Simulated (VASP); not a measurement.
# NbSiPt (Pnma) in VASP: notebook, part 2 of 2

VASP 6.6.1. Earlier steps stand in the parts before.

### Step 4. Single point, r2SCAN

This run uses another cell than the first one, of 15.50 Å³/atom.

Contents of POSCAR:

```
NbSiPt
1.0
    6.5034672900      0.0000000000      0.0000000000
    0.0000000000      3.8462238100      0.0000000000
    0.0000000000      0.0000000000      7.4374495300
Nb Si Pt
4 4 4
Direct
    0.0262341104      0.2500000000      0.1633565730
    0.4737658896      0.7500000000      0.6633565730
    0.5262341104      0.2500000000      0.3366434270
    0.9737658896      0.7500000000      0.8366434270
    0.7709334359      0.2500000000      0.6256705345
    0.7290665641      0.7500000000      0.1256705345
    0.2709334359      0.2500000000      0.8743294655
    0.2290665641      0.7500000000      0.3743294655
    0.1518906529      0.2500000000      0.5666362821
    0.3481093471      0.7500000000      0.0666362821
    0.6518906529      0.2500000000      0.9333637179
    0.8481093471      0.7500000000      0.4333637179
```

Contents of INCAR.step1:

```
ALGO = Normal
EDIFF = 1E-4
ENCUT = 520
GGA = PE
ISMEAR = -1
LASPH = True
LCHARG = False
LREAL = False
LWAVE = True
NBANDS = 66
NELM = 80
PREC = Accurate
SIGMA = 0.1
```

Contents of INCAR.step2:

```
ALGO = Normal
EDIFF = 1E-7
ENCUT = 520
ISIF = 2
ISMEAR = -1
ISTART = 1
LASPH = True
LCHARG = False
LMIXTAU = True
LREAL = False
LWAVE = False
METAGGA = R2SCAN
NBANDS = 66
NELM = 80
PREC = Accurate
SIGMA = 0.1
```

Contents of KPOINTS:

```
k-points
0
Gamma
  5 9 5
```

Potentials or basis: VASP PAW PBE potentials, release 64 (Nb_sv, Si, Pt).

Started as:

```
> cat potpaw_PBE.64/Nb_sv/POTCAR potpaw_PBE.64/Si/POTCAR potpaw_PBE.64/Pt/POTCAR > POTCAR
> cp INCAR.step1 INCAR
> mpirun -np 1 vasp_std > vasp.out
> cp INCAR.step2 INCAR
> mpirun -np 1 vasp_std > vasp.out
```

OUTCAR:

```text
EDIFF = 1E-7
   ENCUT = 520
   ISIF = 2
   ISMEAR = -1
   ISTART = 1
   LASPH = True
   LREAL = False
   METAGGA = R2SCAN
   NELM = 80
   PREC = Accurate

 ion  position               nearest neighbor table
   1  0.026  0.250  0.163-   7 2.67   6 2.74   6 2.74   8 2.81   8 2.81  10 2.93  10 2.93  11 2.98
                            12 3.01  12 3.01   9 3.11
   2  0.474  0.750  0.663-   8 2.67   5 2.74   5 2.74   7 2.81   7 2.81   9 2.93   9 2.93  12 2.98
                            11 3.01  11 3.01  10 3.11
   3  0.526  0.250  0.337-   5 2.67   8 2.74   8 2.74   6 2.81   6 2.81  12 2.93  12 2.93   9 2.98
                            10 3.01  10 3.01  11 3.11
   4  0.974  0.750  0.837-   6 2.67   7 2.74   7 2.74   5 2.81   5 2.81  11 2.93  11 2.93  10 2.98
                             9 3.01   9 3.01  12 3.11
   5  0.771  0.250  0.626-  11 2.42  12 2.45  12 2.45   9 2.52   3 2.67   2 2.74   2 2.74   4 2.81
                             4 2.81
   6  0.729  0.750  0.126-  12 2.42  11 2.45  11 2.45  10 2.52   4 2.67   1 2.74   1 2.74   3 2.81
                             3 2.81
   7  0.271  0.250  0.874-   9 2.42  10 2.45  10 2.45  11 2.52   1 2.67   4 2.74   4 2.74   2 2.81
                             2 2.81
   8  0.229  0.750  0.374-  10 2.42   9 2.45   9 2.45  12 2.52   2 2.67   3 2.74   3 2.74   1 2.81
                             1 2.81
   9  0.152  0.250  0.567-   7 2.42   8 2.45   8 2.45   5 2.52  12 2.93  12 2.93   2 2.93   2 2.93
                             3 2.98   4 3.01   4 3.01   1 3.11
  10  0.348  0.750  0.067-   8 2.42   7 2.45   7 2.45   6 2.52  11 2.93  11 2.93   1 2.93   1 2.93
                             4 2.98   3 3.01   3 3.01   2 3.11
  11  0.652  0.250  0.933-   5 2.42   6 2.45   6 2.45   7 2.52  10 2.93  10 2.93   4 2.93   4 2.93
                             1 2.98   2 3.01   2 3.01   3 3.11
  12  0.848  0.750  0.433-   6 2.42   5 2.45   5 2.45   8 2.52   9 2.93   9 2.93   3 2.93   3 2.93
                             2 2.98   1 3.01   1 3.01   4 3.11

  LATTYP: Found a simple orthorhombic cell.
 ALAT       =     3.8462238100
 B/A-ratio  =     1.6908707374
 C/A-ratio  =     1.9337017026

  Lattice vectors:

[... 183 lines left out ...]
 non-spin polarized calculation
  energy-cutoff  :      520.00
  volume of cell :      186.04
 maximum number of plane-waves:      5032
   NGX = 25   NGY = 15   NGZ = 27

 number of electron     107.9999998 magnetization

 Free energy of the ion-electron system (eV)
  ---------------------------------------------------
  ext. energy  EPLUGINS =         0.00000000
  ---------------------------------------------------
  free energy    TOTEN  =      -350.88102434 eV

  energy without entropy =     -350.67143139  energy(sigma->0) =     -350.77622787

 E-fermi :  11.7164     XC(G=0): -13.5320

 val. band max:       11.7120712261   @ k =   0.4000   0.4444   0.2000
 cond. band min:      11.7378748471   @ k =   0.4000   0.3333   0.4000
 fundamental gap:      0.0258036210
 Fermi energy:        11.7164098631

 k-point     1 :       0.0000    0.0000    0.0000
  band No.  band energies     occupation
      1     -45.5849      2.00000
      2     -45.5746      2.00000
      3     -45.5427      2.00000
      4     -45.5330      2.00000
      5     -21.0363      2.00000
      6     -21.0353      2.00000
[... 1645 lines left out ...]
     65      14.8277      0.00000
     66      15.0160      0.00000

 [... further k-points ...]

------------------------ aborting loop because EDIFF is reached ----------------------------------------

  FORCE on cell =-STRESS in cart. coord.  units (eV):
  Direction    XX          YY          ZZ          XY          YZ          ZX
  --------------------------------------------------------------------------------------
  -------------------------------------------------------------------------------------
  Total       -4.8564833     -5.0814540     -5.2312864     -0.0000000      0.0000000      0.0000000
  in kB      -41.8243247    -43.7617862    -45.0521512     -0.0000000      0.0000000      0.0000000
  external PRESSURE =     -43.5460874 kB  Pullay stress =       0.0000000 kB

 VOLUME and BASIS-vectors are now :
 -----------------------------------------------------------------------------
  energy-cutoff  :      520.00
  volume of cell :      186.04
      direct lattice vectors                 reciprocal lattice vectors
     6.503467290  0.000000000  0.000000000     0.153764132  0.000000000  0.000000000
     0.000000000  3.846223810  0.000000000     0.000000000  0.259995271  0.000000000
     0.000000000  0.000000000  7.437449530     0.000000000  0.000000000  0.134454694

 POSITION                                       TOTAL-FORCE (eV/Angst)
 -----------------------------------------------------------------------------------
      0.17061      0.96156      1.21496         0.003045      0.000000     -0.007069
      3.08112      2.88467      4.93368        -0.003045     -0.000000     -0.007069
      3.42235      0.96156      2.50377         0.003045     -0.000000      0.007069
      6.33285      2.88467      6.22249        -0.003045     -0.000000      0.007069
      5.01374      0.96156      4.65339        -0.009057     -0.000000      0.005908
      4.74146      2.88467      0.93467         0.009057     -0.000000      0.005908
      1.76201      0.96156      6.50278        -0.009057      0.000000     -0.005908
      1.48973      2.88467      2.78406         0.009057      0.000000     -0.005908
      0.98782      0.96156      4.21433         0.008864     -0.000000      0.008922
      2.26392      2.88467      0.49560        -0.008864     -0.000000      0.008922
      4.23955      0.96156      6.94185         0.008864     -0.000000     -0.008922
      5.51565      2.88467      3.22312        -0.008864     -0.000000     -0.008922
 -----------------------------------------------------------------------------------
    total drift:                                0.000000     -0.000000     -0.000000

  FREE ENERGIE OF THE ION-ELECTRON SYSTEM (eV)
  ---------------------------------------------------
  free  energy   TOTEN  =      -350.8810243444 eV

  energy  without entropy=     -350.6714313893  energy(sigma->0) =     -350.77622787
```

OUTCAR.step1:

```text
EDIFF = 1E-4
   ENCUT = 520
   GGA = PE
   ISMEAR = -1
   LASPH = True
   LREAL = False
[... 1930 lines left out ...]
      2.26392      2.88467      0.49560        -0.042013      0.000000     -0.010240
      4.23955      0.96156      6.94185         0.042013      0.000000      0.010240
      5.51565      2.88467      3.22312        -0.042013     -0.000000      0.010240
 -----------------------------------------------------------------------------------
    total drift:                                0.000000     -0.000000     -0.000000

  FREE ENERGIE OF THE ION-ELECTRON SYSTEM (eV)
  ---------------------------------------------------
  free  energy   TOTEN  =       -96.7864037812 eV

  energy  without entropy=      -96.5580865602  energy(sigma->0) =      -96.67224517
```

Wall time 80 min (1 thread of Oxide Virtual Turin-like, shared host); peak memory 0.56 GiB.

What came out:

- Free energy: -350.8810 eV
- Pressure: -4.4 GPa
- Largest force: 0.013 eV/Å
- Band gap on the k mesh: zero (bands 54 and 55 overlap by 0.48 eV)

Forces on the atoms (eV/Å):
```
Nb   0.003  0.000 -0.007
Nb  -0.003  0.000 -0.007
Nb   0.003  0.000  0.007
Nb  -0.003  0.000  0.007
Si  -0.009  0.000  0.006
Si   0.009  0.000  0.006
Si  -0.009  0.000 -0.006
Si   0.009  0.000 -0.006
Pt   0.009  0.000  0.009
Pt  -0.009  0.000  0.009
Pt   0.009  0.000 -0.009
Pt  -0.009  0.000 -0.009
```

Caveat: the cell stands under tension; the PAW data sets were made with another functional, which shifts forces and pressure a little; spin-orbit coupling is left out, which moves the levels of the heavy elements.

### Step 5. The runs side by side

```csv
cell,gap on the mesh (eV),pressure (GPa),largest force (eV/Å)
"a = 6.417, b = 3.795, c = 7.339 Å, 12 atoms, atomic positions A",none,4.9,0.03
"a = 6.461, b = 3.821, c = 7.389 Å, 12 atoms, atomic positions B",none,0.0,0.02
"a = 6.503, b = 3.846, c = 7.437 Å, 12 atoms, atomic positions C",none,-4.4,0.01
```

Alike in all rows: task single point; level r2SCAN; potentials or basis VASP PAW PBE potentials, release 64 (Nb_sv, Si, Pt); no spin polarisation; k mesh 5 × 9 × 5; cutoff (eV) 520; smearing fermi-dirac 0.1 eV.

Caveats: the PAW data sets were made with another functional, which shifts forces and pressure a little; spin-orbit coupling is left out, which moves the levels of the heavy elements; the cell stands under pressure (at least some runs); the cell stands under tension (at least some runs).

Total energies depend on the potentials used, so only differences within one code and one set of settings carry meaning.

The gap in the log of VASP goes by the Fermi energy; the results here count the filled bands.